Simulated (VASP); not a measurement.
Li2O (antifluorite): the band gap from VASP (plane waves, PAW) at several levels of theory. Gaps are without spin-orbit coupling. Each level names its cell: its own relaxed one, PBE's, or the starting one. A gap is the smallest over the k-mesh and a band path; hybrids may have named points in place of the path, and GW has the mesh alone.

```csv
level,band gap (eV),error against measurement (eV)
LDA (own cell),4.94,-3.06
PBE (own cell),4.97,-3.03
PBEsol (own cell),4.86,-3.14
RPBE (own cell),5.01,-2.99
AM05 (own cell),4.91,-3.09
PBE-D3(BJ) (own cell),5.08,-2.92
PBE-D4 (own cell),5.00,-3.00
optB88-vdW (own cell),5.17,-2.83
rev-vdW-DF2 (own cell),5.04,-2.96
revTPSS (own cell),4.95,-3.05
SCAN (own cell),5.69,-2.31
r2SCAN (own cell),5.72,-2.28
r2SCAN+rVV10 (own cell),5.67,-2.33
HSE06 (starting cell),6.59,-1.41
```

Measured: 8.00 eV (as given by Das et al., (2018), arXiv:1807.05623).

The cell of the LDA (own cell) run:

```
CELL_PARAMETERS angstrom
      0.00000     2.24733     2.24733
      2.24733     0.00000     2.24733
      2.24733     2.24733     0.00000
ATOMIC_POSITIONS crystal
  Li 0.25000 0.25000 0.25000
  Li 0.75000 0.75000 0.75000
  O  0.00000 0.00000 0.00000
```

Only levels that ran to the end are used. Left out are those held back, those with too coarse a band path, GW runs whose mesh misses a band edge, hybrids' fits of cells that aren't cubic and levels without matching references; a question may draw on a part of the rest.

The compound is Li2O in the antifluorite structure.
